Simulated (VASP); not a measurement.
# GaCo: magnetic orders, part 2 of 4

Wanted: the lowest of several collinear orders of GaCo. The start is a cell from a database of measured crystal structures.

VASP 6.6.1, plane waves and PAW; the level of theory is named at each step.

Still holding for the runs below: The magnetic state follows from one typed start and may not be the lowest. The k-mesh is coarse for a metal.

So far: The structure; Relax in the ferromagnetic state.

## Step 2: Relax in the ferromagnetic state (continued)

Level of this step: SCAN, spin-polarised from a ferromagnetic start; plane waves and PAW (Ga, Co) (VASP).

Step by step:

```csv
step,energy less that of the first step (eV),largest force (eV/Å),pressure (GPa),volume (Å³)
1,0.0000,0.0000,-9.93,190.71
2,-0.2521,0.0000,7.54,174.85
3,-0.3626,0.0000,0.63,180.04
4,-0.3615,0.0000,-0.08,180.63
```

```csv
cell as run,before,after,change
a (Å),5.756,5.653,-1.8 %
b (Å),5.756,5.653,-1.8 %
c (Å),5.756,5.653,-1.8 %
volume (Å³/atom),11.92,11.29,-5.3 %
```

The relaxed structure:

```xyz
16
Lattice="5.6528 0.0000 0.0000 0.0000 5.6528 0.0000 0.0000 0.0000 5.6528" Properties=species:S:1:pos:R:3 pbc="T T T"
Ga    1.4132    1.4132    1.4132
Ga    1.4132    1.4132    4.2396
Ga    1.4132    4.2396    1.4132
Ga    1.4132    4.2396    4.2396
Ga    4.2396    1.4132    1.4132
Ga    4.2396    1.4132    4.2396
Ga    4.2396    4.2396    1.4132
Ga    4.2396    4.2396    4.2396
Co    0.0000    0.0000    0.0000
Co    0.0000    0.0000    2.8264
Co    0.0000    2.8264    0.0000
Co    0.0000    2.8264    2.8264
Co    2.8264    0.0000    0.0000
Co    2.8264    0.0000    2.8264
Co    2.8264    2.8264    0.0000
Co    2.8264    2.8264    2.8264
```

This step gave:

```yaml
electronic_steps: 54
electrons: 96
free_energy_toten: -272.7827 eV
energy_at_zero_smearing: -272.7810 eV
fermi_energy: 7.751 eV
moment_of_the_cell_from_the_last_line_of_the_log: 2 μB
metallic: yes
```

Spin moment in the PAW sphere by atom:

```csv
atom,spin moment in the PAW sphere (μB)
Ga1,-0.053
Ga2,-0.053
Ga3,-0.053
Ga4,-0.053
Ga5,-0.053
Ga6,-0.053
Ga7,-0.053
Ga8,-0.053
Co9,0.316
Co10,0.316
Co11,0.316
Co12,0.316
Co13,0.316
Co14,0.316
Co15,0.316
Co16,0.316
```

The run ended after 4 ionic steps, 0.362 eV below its first step, once forces and stress met EDIFFG = -0.02.

## Step 3: Magnetic order, start order fm, signs ++++++++

This step: SCAN, spin-polarised, from parallel moments; plane waves and PAW (Ga, Co) (VASP 6.6.1).

Each run starts from other signs of the moments at the same geometry and cutoff; gentle mixing helps it keep them. Any wave vector in a name is a fraction of the reciprocal vectors of the first cell as typed.

INCAR reads:

```
SYSTEM = GaCo
PREC = Accurate
ENCUT = 350
EDIFF = 1E-06
NELM = 150
ISMEAR = 1
SIGMA = 0.05
LREAL = .FALSE.
ALGO = Normal
METAGGA = SCAN
LASPH = .TRUE.
NBANDS = 76
ISPIN = 2
MAGMOM = 0 0 0 0 0 0 0 0 2 2 2 2 2 2 2 2
LMAXMIX = 4
LORBIT = 11
LWAVE = .FALSE.
LCHARG = .TRUE.
KPAR = 2
AMIX = 0.2
BMIX = 1E-04
AMIX_MAG = 0.8
BMIX_MAG = 1E-04
```

POSCAR reads:

```
GaCo
1.0
    5.6527840663      0.0000000000      0.0000000000
    0.0000000000      5.6527840663      0.0000000000
    0.0000000000      0.0000000000      5.6527840663
Ga Co
8 8
Direct
    0.2500000000      0.2500000000      0.2500000000
    0.2500000000      0.2500000000      0.7500000000
    0.2500000000      0.7500000000      0.2500000000
    0.2500000000      0.7500000000      0.7500000000
    0.7500000000      0.2500000000      0.2500000000
    0.7500000000      0.2500000000      0.7500000000
    0.7500000000      0.7500000000      0.2500000000
    0.7500000000      0.7500000000      0.7500000000
    0.0000000000      0.0000000000      0.0000000000
    0.0000000000      0.0000000000      0.5000000000
    0.0000000000      0.5000000000      0.0000000000
    0.0000000000      0.5000000000      0.5000000000
    0.5000000000      0.0000000000      0.0000000000
    0.5000000000      0.0000000000      0.5000000000
    0.5000000000      0.5000000000      0.0000000000
    0.5000000000      0.5000000000      0.5000000000
```

KPOINTS reads:

```
Automatic mesh
0
Gamma
3 3 3
0 0 0
```

Potentials, in the order of the species: Ga and Co (PBE family, release 64).

Launch:

```console
$ mpirun -np 2 vasp_std
```

The program printed:

```text
[banner, memory and clock lines left out]
running    2 mpi-ranks, on    1 nodes
 distrk:  each k-point on    1 cores,    2 groups
 distr:  one band on    1 cores,    1 groups

 POSCAR found type information on POSCAR GaCo
 POSCAR found :  2 types and      16 ions
 [... a notice as in an earlier step ...]

 LDA part: xc-table for (None), standard interpolation
 POSCAR, INCAR and KPOINTS ok, starting setup
 FFT: planning ... GRIDC
 FFT: planning ... GRID_SOFT
 FFT: planning ... GRID
 WAVECAR not read
 entering main loop
       N       E                     dE             d eps       ncg     rms          rms(c)
DAV:   1     0.446187090392E+03    0.44619E+03   -0.30471E+04  1216   0.110E+03
DAV:   2    -0.224284545173E+03   -0.67047E+03   -0.62676E+03  1220   0.294E+02
DAV:   3    -0.284694584585E+03   -0.60410E+02   -0.54883E+02  1332   0.107E+02
DAV:   4    -0.286481623809E+03   -0.17870E+01   -0.17633E+01  1380   0.195E+01
DAV:   5    -0.286538022984E+03   -0.56399E-01   -0.56371E-01  1764   0.246E+00    0.353E+01
DAV:   6    -0.272260444280E+03    0.14278E+02   -0.63707E+01  1476   0.731E+01    0.212E+01
DAV:   7    -0.272096535205E+03    0.16391E+00   -0.60351E+00  1548   0.231E+01    0.135E+01
DAV:   8    -0.272686353134E+03   -0.58982E+00   -0.12850E+00  1616   0.713E+00    0.639E+00
DAV:   9    -0.272602281258E+03    0.84072E-01   -0.28256E-01  1516   0.411E+00    0.382E+00
DAV:  10    -0.272704799873E+03   -0.10252E+00   -0.14035E-01  1532   0.236E+00    0.179E+00
DAV:  11    -0.272745739745E+03   -0.40940E-01   -0.39885E-02  1408   0.139E+00    0.666E-01
DAV:  12    -0.272752517108E+03   -0.67774E-02   -0.21806E-02  1512   0.768E-01    0.524E-01
DAV:  13    -0.272753011004E+03   -0.49390E-03   -0.16370E-03  1328   0.239E-01    0.338E-01
DAV:  14    -0.272754247632E+03   -0.12366E-02   -0.61134E-04  1628   0.179E-01    0.719E-02
DAV:  15    -0.272755142882E+03   -0.89525E-03   -0.39962E-04  1616   0.984E-02    0.221E-02
DAV:  16    -0.272755229246E+03   -0.86364E-04   -0.39102E-05  1472   0.315E-02    0.938E-03
DAV:  17    -0.272755340350E+03   -0.11110E-03   -0.33175E-06  1168   0.102E-02    0.942E-03
DAV:  18    -0.272755279271E+03    0.61079E-04   -0.14598E-06   996   0.726E-03    0.382E-03
DAV:  19    -0.272755284883E+03   -0.56120E-05   -0.34993E-07   716   0.420E-03    0.141E-03
DAV:  20    -0.272755264988E+03    0.19894E-04   -0.11083E-07   716   0.235E-03    0.410E-04
DAV:  21    -0.272755263580E+03    0.14081E-05   -0.30374E-08   716   0.933E-04    0.234E-04
DAV:  22    -0.272755261500E+03    0.20798E-05   -0.95808E-09   716   0.537E-04    0.156E-04
DAV:  23    -0.272755261297E+03    0.20379E-06   -0.49645E-09   708   0.394E-04
   1 F= -.27275526E+03 E0= -.27275357E+03  d E =-.506693E-02  mag=     2.0000
```

Run time: 2.3 min. Hardware: 2 MPI ranks of AMD EPYC 9R45, shared host; peak memory 0.49 GiB; 4.5 min of CPU time.

From OUTCAR (step 3):

```text
  LATTYP: Found a simple cubic cell.
 ALAT       =     5.6527840663

The static configuration has the point symmetry O_h .

 Found      4 irreducible k-points:

   k-points           NKPTS =      4   k-points in BZ     NKDIM =      4   number of bands    NBANDS=     76

   ENCUT  =  350.0 eV  25.72 Ry    5.07 a.u.   8.62  8.62  8.62*2*pi/ulx,y,z

   NELECT =      96.0000    total number of electrons

 E-fermi :   7.7523

 spin component 1
 k-point     1 :       0.0000    0.0000    0.0000
  band No.  band energies     occupation
    ...
     49       7.3225      1.00000
     50       7.3231      1.00000
     51       7.7168      0.96350
     52       7.7172      0.96050
     53       7.7172      0.96043
     54       9.5648      0.00000
     55      10.5349      0.00000
     56      10.5350      0.00000
     57      10.5350      0.00000
     58      11.3699      0.00000
    ...

 k-point     2 :       0.3333    0.0000    0.0000
  band No.  band energies     occupation
    ...
     48       7.3137      1.00000
     49       7.5346      1.00000
     50       7.5350      1.00000
     51       7.6931      1.03519
     52       7.6936      1.03505
     53       8.0745     -0.00000
     54       9.4549      0.00000
     55       9.4549      0.00000
     56      10.0398      0.00000
     57      10.4354      0.00000
    ...

 k-point     3 :       0.3333    0.3333    0.0000
  band No.  band energies     occupation
    ...
     43       6.7472      1.00000
     44       6.7472      1.00000
     45       6.7631      1.00000
     46       7.0014      1.00000
     47       7.0014      1.00000
     48       7.7547      0.46050
     49       7.7736      0.17369
     50       7.7736      0.17366
     51       8.1613     -0.00000
     52       8.3086     -0.00000
    ...

 k-point     4 :       0.3333    0.3333    0.3333
  band No.  band energies     occupation
    ...
     45       6.4973      1.00000
     46       6.4975      1.00000
     47       6.4975      1.00000
     48       6.7087      1.00000
     49       8.7241     -0.00000
     50       8.7243     -0.00000
     51       8.7243     -0.00000
     52       8.9428      0.00000
     53       8.9428      0.00000
     54       8.9430      0.00000
    ...

  Total       -0.0270489     -0.0270489     -0.0270489      0.0000000      0.0000000      0.0000000
  in kB       -0.2399234     -0.2399234     -0.2399234      0.0000000      0.0000000      0.0000000
  external PRESSURE =      -0.2399234 kB  Pullay stress =       0.0000000 kB

  energy-cutoff  :      350.00
  volume of cell :      180.63
      direct lattice vectors                 reciprocal lattice vectors
     5.652784066  0.000000000  0.000000000     0.176903980  0.000000000  0.000000000
     0.000000000  5.652784066  0.000000000     0.000000000  0.176903980  0.000000000
     0.000000000  0.000000000  5.652784066     0.000000000  0.000000000  0.176903980

 POSITION                                       TOTAL-FORCE (eV/Angst)
 -----------------------------------------------------------------------------------
      1.41320      1.41320      1.41320         0.000000     -0.000000     -0.000000
      1.41320      1.41320      4.23959        -0.000000      0.000000      0.000000
      1.41320      4.23959      1.41320         0.000000     -0.000000     -0.000000
      1.41320      4.23959      4.23959         0.000000      0.000000      0.000000
      4.23959      1.41320      1.41320         0.000000      0.000000     -0.000000
      4.23959      1.41320      4.23959         0.000000     -0.000000      0.000000
      4.23959      4.23959      1.41320         0.000000      0.000000     -0.000000
      4.23959      4.23959      4.23959         0.000000      0.000000      0.000000
      0.00000      0.00000      0.00000        -0.000000     -0.000000      0.000000
      0.00000      0.00000      2.82639        -0.000000     -0.000000      0.000000
      0.00000      2.82639      0.00000         0.000000      0.000000     -0.000000
      0.00000      2.82639      2.82639        -0.000000      0.000000     -0.000000
      2.82639      0.00000      0.00000         0.000000     -0.000000     -0.000000
      2.82639      0.00000      2.82639        -0.000000      0.000000     -0.000000
      2.82639      2.82639      0.00000        -0.000000      0.000000     -0.000000
      2.82639      2.82639      2.82639        -0.000000     -0.000000      0.000000
 -----------------------------------------------------------------------------------
    total drift:                                0.000000      0.000000      0.000000

  FREE ENERGIE OF THE ION-ELECTRON SYSTEM (eV)
  ---------------------------------------------------
  free  energy   TOTEN  =      -272.7552612967 eV

  energy  without entropy=     -272.7501943617  energy(sigma->0) =     -272.75357232

 total charge
# of ion       s       p       d       tot
------------------------------------------
    1        1.073   1.481   0.278   2.832
    2        1.073   1.481   0.278   2.832
    3        1.073   1.481   0.278   2.832
    4        1.073   1.481   0.278   2.832
    5        1.073   1.481   0.278   2.832
    6        1.073   1.481   0.278   2.832
    7        1.073   1.481   0.278   2.832
    8        1.073   1.481   0.278   2.832
    9        0.419   0.519   7.506   8.444
   10        0.419   0.519   7.506   8.444
   11        0.419   0.519   7.506   8.444
   12        0.419   0.519   7.506   8.444
   13        0.419   0.519   7.506   8.444
   14        0.419   0.519   7.506   8.444
   15        0.419   0.519   7.506   8.444
   16        0.419   0.519   7.506   8.444
--------------------------------------------------
tot         11.932  16.005  62.273  90.209

[... 4 parts as in an earlier step ...]

[... 6 further parts left out ...]
```

This step gave:

```
electronic steps        : 23
free energy (TOTEN)     : -272.7553 eV
energy at zero smearing : -272.7536 eV
Fermi energy            : 7.752 eV
```

Spin density in the ac plane at fractional y = 0.000, with atoms of Co within 0.2 Å of it.

Ten even steps from '_' (-0.01 e/Å³) to '@' (0.48 e/Å³), each cell a mean:
```
%%==..______::**%%==..______::**
--..__________::--..__________::
________________________________
________________________________
________________________________
::____________..::____________..
**::________..==**::________..==
@@**::______==%%@@**::______--%%
%%==..______::**%%==..______::**
==..__________::==..__________::
________________________________
________________________________
________________________________
::____________..::____________..
**::________..==**::________..==
@@**::______==%%@@**::______--%%
```
Columns run along a (5.7 Å), rows up along c (5.7 Å). Atoms in or near the plane, at fractional coordinates: Co at (0.00, 0.00), Co at (0.00, 0.50), Co at (0.50, 0.00), Co at (0.50, 0.50).

Valence density in the ac plane at fractional y = 0.000, with atoms of Co within 0.2 Å of it. It is the smooth field of the valence electrons, not physical close to the nuclei.

Ten even steps from '0' (0.2 e/Å³) to '9' (8.5 e/Å³), each cell a mean:
```
7300001674000015
2100000121000001
0000000000000000
0000000000000000
0000000000000000
0000000000000000
5200001452000014
9400002795000027
7300001674000016
2100000121000001
0000000000000000
0000000000000000
0000000000000000
0000000000000000
5200001342000013
9500002795000027
```
Columns run along a (5.7 Å), rows up along c (5.7 Å). Atoms in or near the plane, at fractional coordinates: Co at (0.00, 0.00), Co at (0.00, 0.50), Co at (0.50, 0.00), Co at (0.50, 0.50).

The largest moment at the end is 0.32 μB, and the moments of the cell sum to 2.00 μB.

[end of part 2 of 4]

[Lines on the potential files, build, host, timing and source positions are cut from VASP's logs without a mark.]

[Logs are printed without paths, hosts, clocks, repeated set-up lines and the standing remarks that a program may print on its own settings, such as how far it seeks lower states.]

[Hosts, paths, dates, database ids (printed as entryN), source tags and the programs' standing remarks are cut or masked in the printed files.]

[Runs that stopped without an error message from VASP are left out.]

[In band tables of VASP the shares of atoms and orbitals are scaled to a sum of 1 inside the atoms' spheres.]
